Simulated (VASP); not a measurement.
# Mg3Zn (Fm-3m) in VASP: a series of runs

Runs on Mg3Zn. Level: PBEsol. Tasks: single point.

Program: VASP 6.6.1. These are calculated values, not measurements. Logs are shortened: lines on timing, memory, paths and dates and some standing lists are left out, and cuts for length are marked.

## 1. Starting point

The structure is cubic, space group Fm-3m (No. 225). The conventional cell has a = 6.679 Å, b = 6.679 Å, c = 6.679 Å, α = 90.00°, β = 90.00°, γ = 90.00°. Around Mg (site symmetry m-3m) lie 8 Mg at 2.89 Å. Mg (site symmetry -43m) is surrounded by 4 Mg at 2.89 Å and 4 Zn at 2.89 Å. Zn (site symmetry m-3m) is surrounded by 8 Mg at 2.89 Å.

The cell comes from a database or a generator and needn't be the stable form of this composition.

## 2. Single point, PBEsol

The input, INCAR:

```
SYSTEM = Mg3Zn
PREC = Accurate
ENCUT = 520
EDIFF = 1E-7
ISMEAR = 0
SIGMA = 0.1
LREAL = .FALSE.
LASPH = .TRUE.
NELM = 100
ALGO = Normal
ISIF = 2
LWAVE = .FALSE.
LCHARG = .FALSE.
GGA = PS
NBANDS = 17
```

The input, KPOINTS:

```
Automatic mesh
0
G
  6 6 6
  0 0 0
```

The input, POSCAR:

```
Mg3Zn
1.0
    0.0000000000      3.3395879785      3.3395879785
    3.3395879785      0.0000000000      3.3395879785
    3.3395879785      3.3395879785      0.0000000000
Mg Zn
3 1
Direct
    0.5000000000      0.5000000000      0.5000000000
    0.2500000000      0.2500000000      0.2500000000
    0.7500000000      0.7500000000      0.7500000000
    0.0000000000      0.0000000000      0.0000000000
```

Potentials or basis: VASP PAW PBE potentials, release 64 (Mg, Zn).

On the command line:

```bash
cat potpaw_PBE.64/Mg/POTCAR potpaw_PBE.64/Zn/POTCAR > POTCAR
mpirun -np 1 vasp_std > vasp.out
```

OUTCAR:

```text
SYSTEM = Mg3Zn
   PREC = Accurate
   ENCUT = 520
   EDIFF = 1E-7
   ISMEAR = 0
   LREAL = .FALSE.
   LASPH = .TRUE.
   NELM = 100
   ISIF = 2
   GGA = PS

 ion  position               nearest neighbor table
   1  0.500  0.500  0.500-   2 2.89   2 2.89   2 2.89   2 2.89   3 2.89   3 2.89   3 2.89   3 2.89
                             4 3.34   4 3.34   4 3.34   4 3.34   4 3.34   4 3.34
   2  0.250  0.250  0.250-   4 2.89   4 2.89   4 2.89   1 2.89   4 2.89   1 2.89   1 2.89   1 2.89
                             3 3.34   3 3.34   3 3.34   3 3.34   3 3.34   3 3.34
   3  0.750  0.750  0.750-   1 2.89   1 2.89   1 2.89   1 2.89   4 2.89   4 2.89   4 2.89   4 2.89
                             2 3.34   2 3.34   2 3.34   2 3.34   2 3.34   2 3.34
   4  0.000  0.000  0.000-   3 2.89   3 2.89   3 2.89   2 2.89   3 2.89   2 2.89   2 2.89   2 2.89
                             1 3.34   1 3.34   1 3.34   1 3.34   1 3.34   1 3.34

  LATTYP: Found a face centered cubic cell.
 ALAT       =     6.6791759570

  Lattice vectors:

 A1 = (   0.0000000000,   3.3395879785,   3.3395879785)
 A2 = (   3.3395879785,   0.0000000000,   3.3395879785)
 A3 = (   3.3395879785,   3.3395879785,   0.0000000000)

Analysis of symmetry for initial positions (statically):
=====================================================================
 Subroutine PRICEL returns:
 Original cell was already a primitive cell.

 Routine SETGRP: Setting up the symmetry group for a
 face centered cubic supercell.

 Subroutine GETGRP returns: Found 48 space group operations
 (whereof 48 operations were pure point group operations)
 out of a pool of 48 trial point group operations.

The static configuration has the point symmetry O_h .

Analysis of symmetry for dynamics (positions and initial velocities):
=====================================================================
 Subroutine PRICEL returns:
 Original cell was already a primitive cell.

 Routine SETGRP: Setting up the symmetry group for a
 face centered cubic supercell.

 Subroutine GETGRP returns: Found 48 space group operations
 (whereof 48 operations were pure point group operations)
 out of a pool of 48 trial point group operations.

The dynamic configuration has the point symmetry O_h .

 Subroutine INISYM returns: Found 48 space group operations
 (whereof 48 operations are pure point group operations),
 and found     1 'primitive' translations

----------------------------------------------------------------------------------------

                                     Primitive cell

  volume of cell :      74.4918

  direct lattice vectors                    reciprocal lattice vectors
     0.000000000  3.339587978  3.339587978    -0.149719068  0.149719068  0.149719068
     3.339587978  0.000000000  3.339587978     0.149719068 -0.149719068  0.149719068
     3.339587978  3.339587978  0.000000000     0.149719068  0.149719068 -0.149719068

  length of vectors
     4.722890612  4.722890612  4.722890612     0.259321033  0.259321033  0.259321033

  position of ions in fractional coordinates (direct lattice)
     0.500000000  0.500000000  0.500000000
     0.250000000  0.250000000  0.250000000
     0.750000000  0.750000000  0.750000000
     0.000000000  0.000000000  0.000000000

  ion indices of the primitive-cell ions
   primitive index   ion index
                 1           1
                 2           2
                 3           3
                 4           4

----------------------------------------------------------------------------------------

 KPOINTS: Automatic mesh

Automatic generation of k-mesh.
 Grid dimensions read from file:
 generate k-points for:    6    6    6

 Generating k-lattice:

  Cartesian coordinates                     Fractional coordinates (reciprocal lattice)
    -0.024953178  0.024953178  0.024953178     0.166666667  0.000000000  0.000000000
     0.024953178 -0.024953178  0.024953178     0.000000000  0.166666667  0.000000000
     0.024953178  0.024953178 -0.024953178     0.000000000  0.000000000  0.166666667

  Length of vectors
     0.043220172  0.043220172  0.043220172

  Shift w.r.t. Gamma in fractional coordinates (k-lattice)
     0.000000000  0.000000000  0.000000000

 Subroutine IBZKPT returns following result:
 ===========================================

 Found     16 irreducible k-points:

 Following reciprocal coordinates:
            Coordinates               Weight
  0.000000  0.000000  0.000000      1.000000
  0.166667  0.000000  0.000000      8.000000
  0.333333  0.000000  0.000000      8.000000
  0.500000  0.000000  0.000000      4.000000
  0.166667  0.166667  0.000000      6.000000
  0.333333  0.166667  0.000000     24.000000
[... 8 lines left out ...]
 -0.333333  0.333333  0.166667     24.000000
 -0.333333  0.500000  0.166667     12.000000
   k-points           NKPTS =     16   k-points in BZ     NKDIM =     16   number of bands    NBANDS=     17
   number of dos      NEDOS =    301   number of ions     NIONS =      4
   total plane-waves  NPLWV =  46656
   dimension x,y,z NGX =    36 NGY =   36 NGZ =   36
   dimension x,y,z NGXF=    72 NGYF=   72 NGZF=   72
   ions per type =               3   1
   NGX,Y,Z   is equivalent  to a cutoff of  12.67, 12.67, 12.67 a.u.
   NGXF,Y,Z  is equivalent  to a cutoff of  25.34, 25.34, 25.34 a.u.
 SYSTEM =  Mg3Zn
   PREC   = accura    normal or accurate (medium, high low for compatibility)
   ISTART =      0    job   : 0-new  1-cont  2-samecut
   ICHARG =      2    charge: 1-file 2-atom 10-const
   ISPIN  =      1    spin polarized calculation?
   LNONCOLLINEAR =      F non collinear calculations
   LSORBIT =      F    spin-orbit coupling
   LASPH  =      T    aspherical Exc in radial PAW
   ENCUT  =  520.0 eV  38.22 Ry    6.18 a.u.   8.78  8.78  8.78*2*pi/ulx,y,z
   NELM   =    100;   NELMIN=  2; NELMDL= -5     # of ELM steps
   EDIFF  = 0.1E-06   stopping-criterion for ELM
   LREAL  =      F    real-space projection
   EDIFFG = 0.1E-05   stopping-criterion for IOM
   NSW    =      0    number of steps for IOM
   IBRION =     -1    ionic relax: 0-MD 1-quasi-New 2-CG
   NFREE  =      0    steps in history (QN), initial steepest desc. (CG)
   ISIF   =      2    stress and relaxation
   ISYM   =      2    0-nonsym 1-usesym 2-fastsym
   POTIM  = 0.5000    time-step for ionic-motion
   TEBEG  =    0.0;   TEEND  =   0.0 temperature during run
   PSTRESS=    0.0 pullay stress
   NELECT =      18.0000    total number of electrons
   NUPDOWN=      -1.0000    fix difference up-down
   EMIN   =  10.00;   EMAX   =-10.00  energy-range for DOS
   EFERMI =   0.00;   METHOD = LEGACY
   ISMEAR =     0;   SIGMA  =   0.10  broadening in eV -4-tet -1-fermi 0-gaus
   EFERMI_NEDOS =   21; number of points for ismear=-14 and -15
   IALGO  =     38    algorithm
   IMIX   =      4    mixing-type and parameters
     AMIX     =   0.40;   BMIX     =  1.00
     AMIX_MAG =   1.60;   BMIX_MAG =  1.00
  volume/ion in A,a.u.               =      18.62       125.67
  Fermi-wavevector in a.u.,A,eV,Ry     =   1.019677  1.926911 14.146548  1.039742
  Thomas-Fermi vector in A             =   2.153205
   LORBIT       =      0    0 simple, 1 ext, 2 COOP (PROOUT), +10 PAW based schemes
   GGA     = PS    functional components
   LHFCALC =     F    Hartree Fock is set to
   AEXX    =    0.0000 exact exchange contribution
   IVDW    =     0    specifies the selected vdW correction
   LEPSILON=     F    determine dielectric tensor
   LRPA    =     F    only Hartree local field effects (RPA)
 non-spin polarized calculation
 Gauss-broadening in eV      SIGMA  =   0.10
  energy-cutoff  :      520.00
  volume of cell :       74.49
 maximum number of plane-waves:      2044
   NGX = 17   NGY = 17   NGZ = 17

 number of electron      17.9999986 magnetization

 Free energy of the ion-electron system (eV)
  ---------------------------------------------------
  ext. energy  EPLUGINS =         0.00000000
  ---------------------------------------------------
  free energy    TOTEN  =        -6.66693491 eV

  energy without entropy =       -6.65966677  energy(sigma->0) =       -6.66330084

 E-fermi :   3.3957     XC(G=0):  -9.5764

 val. band max:        3.1576123696   @ k =  -0.3333   0.1667   0.0000
 cond. band min:       3.4204056946   @ k =   0.3333   0.3333   0.0000
 fundamental gap:      0.2627933250
 Fermi energy:         3.3957071435

 k-point     1 :       0.0000    0.0000    0.0000
  band No.  band energies     occupation
      1      -4.9367      2.00000
      2      -3.9896      2.00000
      3      -3.9896      2.00000
      4      -3.9896      2.00000
      5      -3.9267      2.00000
      6      -3.9267      2.00000
[... 9 lines left out ...]
     16       7.6604      0.00000
     17       7.7866      0.00000

 k-point     2 :       0.1667    0.0000    0.0000
  band No.  band energies     occupation
      1      -4.6584      2.00000
      2      -3.9905      2.00000
      3      -3.9830      2.00000
      4      -3.9830      2.00000
      5      -3.9279      2.00000
      6      -3.9279      2.00000
[... 9 lines left out ...]
     16       7.5920      0.00000
     17       9.2796      0.00000

 k-point     3 :       0.3333    0.0000    0.0000
  band No.  band energies     occupation
      1      -4.0811      2.00000
      2      -3.9758      2.00000
      3      -3.9758      2.00000
      4      -3.9241      2.00000
      5      -3.9241      2.00000
      6      -3.7380      2.00000
[... 9 lines left out ...]
     16       9.5570      0.00000
     17      12.7953      0.00000

 k-point     4 :       0.5000    0.0000    0.0000
  band No.  band energies     occupation
      1      -4.0515      2.00000
      2      -3.9756      2.00000
      3      -3.9756      2.00000
      4      -3.9187      2.00000
      5      -3.9187      2.00000
      6      -2.6189      2.00000
[... 9 lines left out ...]
     16      10.8667      0.00000
     17      10.8667      0.00000

 k-point     5 :       0.1667    0.1667    0.0000
  band No.  band energies     occupation
      1      -4.5664      2.00000
      2      -3.9999      2.00000
      3      -3.9768      2.00000
      4      -3.9768      2.00000
      5      -3.9341      2.00000
      6      -3.9210      2.00000
[... 9 lines left out ...]
     16       7.9997      0.00000
     17       8.5678      0.00000

 k-point     6 :       0.3333    0.1667    0.0000
  band No.  band energies     occupation
      1      -4.0662      2.00000
      2      -3.9951      2.00000
      3      -3.9679      2.00000
      4      -3.9659      2.00000
      5      -3.9165      2.00000
      6      -3.8004      2.00000
[... 9 lines left out ...]
     16       9.9432      0.00000
     17      10.9314      0.00000
[... 121 lines left out ...]
 k-point    13 :       0.5000    0.5000    0.0000
  band No.  band energies     occupation
      1      -4.0323      2.00000
      2      -4.0223      2.00000
      3      -3.9333      2.00000
      4      -3.9333      2.00000
      5      -3.9040      2.00000
      6      -1.8507      2.00000
[... 9 lines left out ...]
     16      11.1279      0.00000
     17      11.9386      0.00000

 k-point    14 :       0.5000    0.3333    0.1667
  band No.  band energies     occupation
      1      -4.0064      2.00000
      2      -3.9866      2.00000
      3      -3.9762      2.00000
      4      -3.9491      2.00000
      5      -3.9190      2.00000
      6      -3.0455      2.00000
[... 9 lines left out ...]
     16      10.0648      0.00000
     17      11.0665      0.00000

 k-point    15 :      -0.3333    0.3333    0.1667
  band No.  band energies     occupation
      1      -4.0025      2.00000
      2      -3.9884      2.00000
      3      -3.9697      2.00000
      4      -3.9440      2.00000
      5      -3.9225      2.00000
      6      -2.0095      2.00000
[... 9 lines left out ...]
     16      11.0317      0.00000
     17      11.8369      0.00000

 k-point    16 :      -0.3333    0.5000    0.1667
  band No.  band energies     occupation
      1      -4.0131      2.00000
      2      -3.9965      2.00000
      3      -3.9645      2.00000
      4      -3.9333      2.00000
      5      -3.9167      2.00000
      6      -1.6410      2.00000
[... 9 lines left out ...]
     16      11.7086      0.00000
     17      12.7202      0.00000

------------------------ aborting loop because EDIFF is reached ----------------------------------------

  FORCE on cell =-STRESS in cart. coord.  units (eV):
  Direction    XX          YY          ZZ          XY          YZ          ZX
  --------------------------------------------------------------------------------------
  -------------------------------------------------------------------------------------
  Total        1.0938346      1.0938346      1.0938346     -0.0000000      0.0000000      0.0000000
  in kB       23.5262969     23.5262969     23.5262969     -0.0000000      0.0000000      0.0000000
  external PRESSURE =      23.5262969 kB  Pullay stress =       0.0000000 kB

 VOLUME and BASIS-vectors are now :
 -----------------------------------------------------------------------------
  energy-cutoff  :      520.00
  volume of cell :       74.49
      direct lattice vectors                 reciprocal lattice vectors
     0.000000000  3.339587978  3.339587978    -0.149719068  0.149719068  0.149719068
     3.339587978  0.000000000  3.339587978     0.149719068 -0.149719068  0.149719068
     3.339587978  3.339587978  0.000000000     0.149719068  0.149719068 -0.149719068

 POSITION                                       TOTAL-FORCE (eV/Angst)
 -----------------------------------------------------------------------------------
      3.33959      3.33959      3.33959        -0.000000      0.000000     -0.000000
      1.66979      1.66979      1.66979        -0.000000     -0.000000     -0.000000
      5.00938      5.00938      5.00938         0.000000      0.000000      0.000000
      0.00000      0.00000      0.00000        -0.000000      0.000000     -0.000000
 -----------------------------------------------------------------------------------
    total drift:                               -0.000000      0.000000      0.000000

  FREE ENERGIE OF THE ION-ELECTRON SYSTEM (eV)
  ---------------------------------------------------
  free  energy   TOTEN  =        -6.6669349074 eV

  energy  without entropy=       -6.6596667707  energy(sigma->0) =       -6.66330084
```

Wall time 20 s (1 thread of Intel Xeon 6975P-C, shared host); peak memory 0.2 GiB.

Results:

* Free energy: -6.6669 eV
* Pressure: 2.4 GPa
* Band gap on the k mesh: none (metal or under the smearing width)

Caveat: the PAW data sets were made with another functional, which shifts forces and pressure a little.

## 3. Single point, PBEsol

This run uses another cell than the first one, of 19.16 Å³/atom, 1.029 times its volume.

The input, INCAR:

```
PREC     = Accurate       # precision mode
ENCUT    = 520            # plane-wave cutoff, eV
EDIFF    = 1E-7           # SCF threshold, eV
ISMEAR   = 0              # smearing method
SIGMA    = 0.1            # smearing width, eV
LREAL    = False          # projectors in reciprocal space
LASPH    = True           # aspherical terms in the spheres
NELM     = 80             # most SCF steps
ALGO     = Normal         # electronic algorithm
ISIF     = 2              # what is computed and relaxed
LWAVE    = False          # write WAVECAR
LCHARG   = True           # write CHGCAR
GGA      = PS             # functional
LELF     = True           # ELF
LVHAR    = True         
NBANDS   = 17             # bands
```

The input, KPOINTS:

```
Automatic mesh
0
Gamma
  6 6 6
```

The input, POSCAR:

```
Mg3Zn
1.0
    0.0000000000      3.3715477001      3.3715477001
    3.3715477001      0.0000000000      3.3715477001
    3.3715477001      3.3715477001      0.0000000000
Mg Zn
3 1
Direct
    0.5000000000      0.5000000000      0.5000000000
    0.2500000000      0.2500000000      0.2500000000
    0.7500000000      0.7500000000      0.7500000000
    0.0000000000      0.0000000000      0.0000000000
```

Potentials or basis: VASP PAW PBE potentials, release 64 (Mg, Zn).

On the command line:

```bash
cat potpaw_PBE.64/Mg/POTCAR potpaw_PBE.64/Zn/POTCAR > POTCAR
mpirun -np 1 vasp_std > vasp.out
```

It took 25 s on 1 thread of Intel Xeon 6975P-C, shared host; peak memory 0.2 GiB.

It converged, with:

```yaml
Free_energy: -6.6886 eV
Pressure: 0.9 GPa
Band_gap_on_the_k_mesh: none (metal or under the smearing width)
```

Levels at points of the mesh, in eV from the Fermi level:
| k point | band 7 | band 8 | band 9 | band 10 | band 11 | band 12 |
| --- | --- | --- | --- | --- | --- | --- |
| (0.00, 0.00, 0.00) | 0.92 | 0.92 | 0.92 | 1.81 | 1.81 | 1.81 |
| (0.50, 0.00, 0.00) | -5.35 | 0.22 | 0.22 | 0.93 | 0.93 | 1.36 |
| (0.50, 0.50, 0.00) | -4.55 | -1.87 | -1.87 | -1.49 | -0.31 | 6.72 |

Caveat: the PAW data sets were made with another functional, which shifts forces and pressure a little.

## 4. Single point, PBEsol

This run uses another cell than the first one, of 19.70 Å³/atom, 1.058 times its volume.

The input, INCAR:

```
  PREC = Accurate
  ENCUT = 520
  EDIFF = 1E-6
  ISMEAR = 0
  SIGMA = 0.1
  LREAL = False
  LASPH = True
  NELM = 60
  ALGO = Normal
  ISIF = 2
  LWAVE = False
  LCHARG = False
  GGA = PS
  NBANDS = 17
```

KPOINTS is that of step 3.

The input, POSCAR:

```
Mg3Zn
1.0
    0.0000000000      3.4029127356      3.4029127356
    3.4029127356      0.0000000000      3.4029127356
    3.4029127356      3.4029127356      0.0000000000
Mg Zn
3 1
Direct
    0.5000000000      0.5000000000      0.5000000000
    0.2500000000      0.2500000000      0.2500000000
    0.7500000000      0.7500000000      0.7500000000
    0.0000000000      0.0000000000      0.0000000000
```

On the command line:

```bash
cat potpaw_PBE.64/Mg/POTCAR potpaw_PBE.64/Zn/POTCAR > POTCAR
mpirun -np 1 vasp_std > vasp.out
```

Run time: 29 s. Hardware: 1 thread of Intel Xeon 6975P-C, shared host; peak memory 0.2 GiB.

Results (log left out):

```
Free energy            : -6.6919 eV
Pressure               : -0.4 GPa
Band gap on the k mesh : none (metal or under the smearing width)
```

Levels at points of the mesh, in eV from the Fermi level:
```csv
k point,band 7,band 8,band 9,band 10,band 11,band 12
"(0.00, 0.00, 0.00)",0.96,0.96,0.96,1.81,1.81,1.81
"(0.50, 0.00, 0.00)",-5.24,0.27,0.27,0.94,0.94,1.29
"(0.50, 0.50, 0.00)",-4.44,-1.80,-1.80,-1.48,-0.32,6.63
```

Caveat: the PAW data sets were made with another functional, which shifts forces and pressure a little.

## 5. Summary

| cell | gap on the mesh (eV) | pressure (GPa) |
| --- | --- | --- |
| Fm-3m, 18.62 Å³/atom | none | 2.4 |
| Fm-3m, 19.16 Å³/atom | none | 0.9 |
| Fm-3m, 19.7 Å³/atom | none | -0.4 |

Alike in all rows: task single point; level PBEsol; potentials or basis VASP PAW PBE potentials, release 64 (Mg, Zn); no spin polarisation; k mesh 6 × 6 × 6; cutoff (eV) 520; smearing gaussian 0.1 eV.

Every run on the cell as given and a fine mesh finds a metal.

Caveats: the PAW data sets were made with another functional, which shifts forces and pressure a little.

Absolute energies hang on the potentials; compare differences alone.
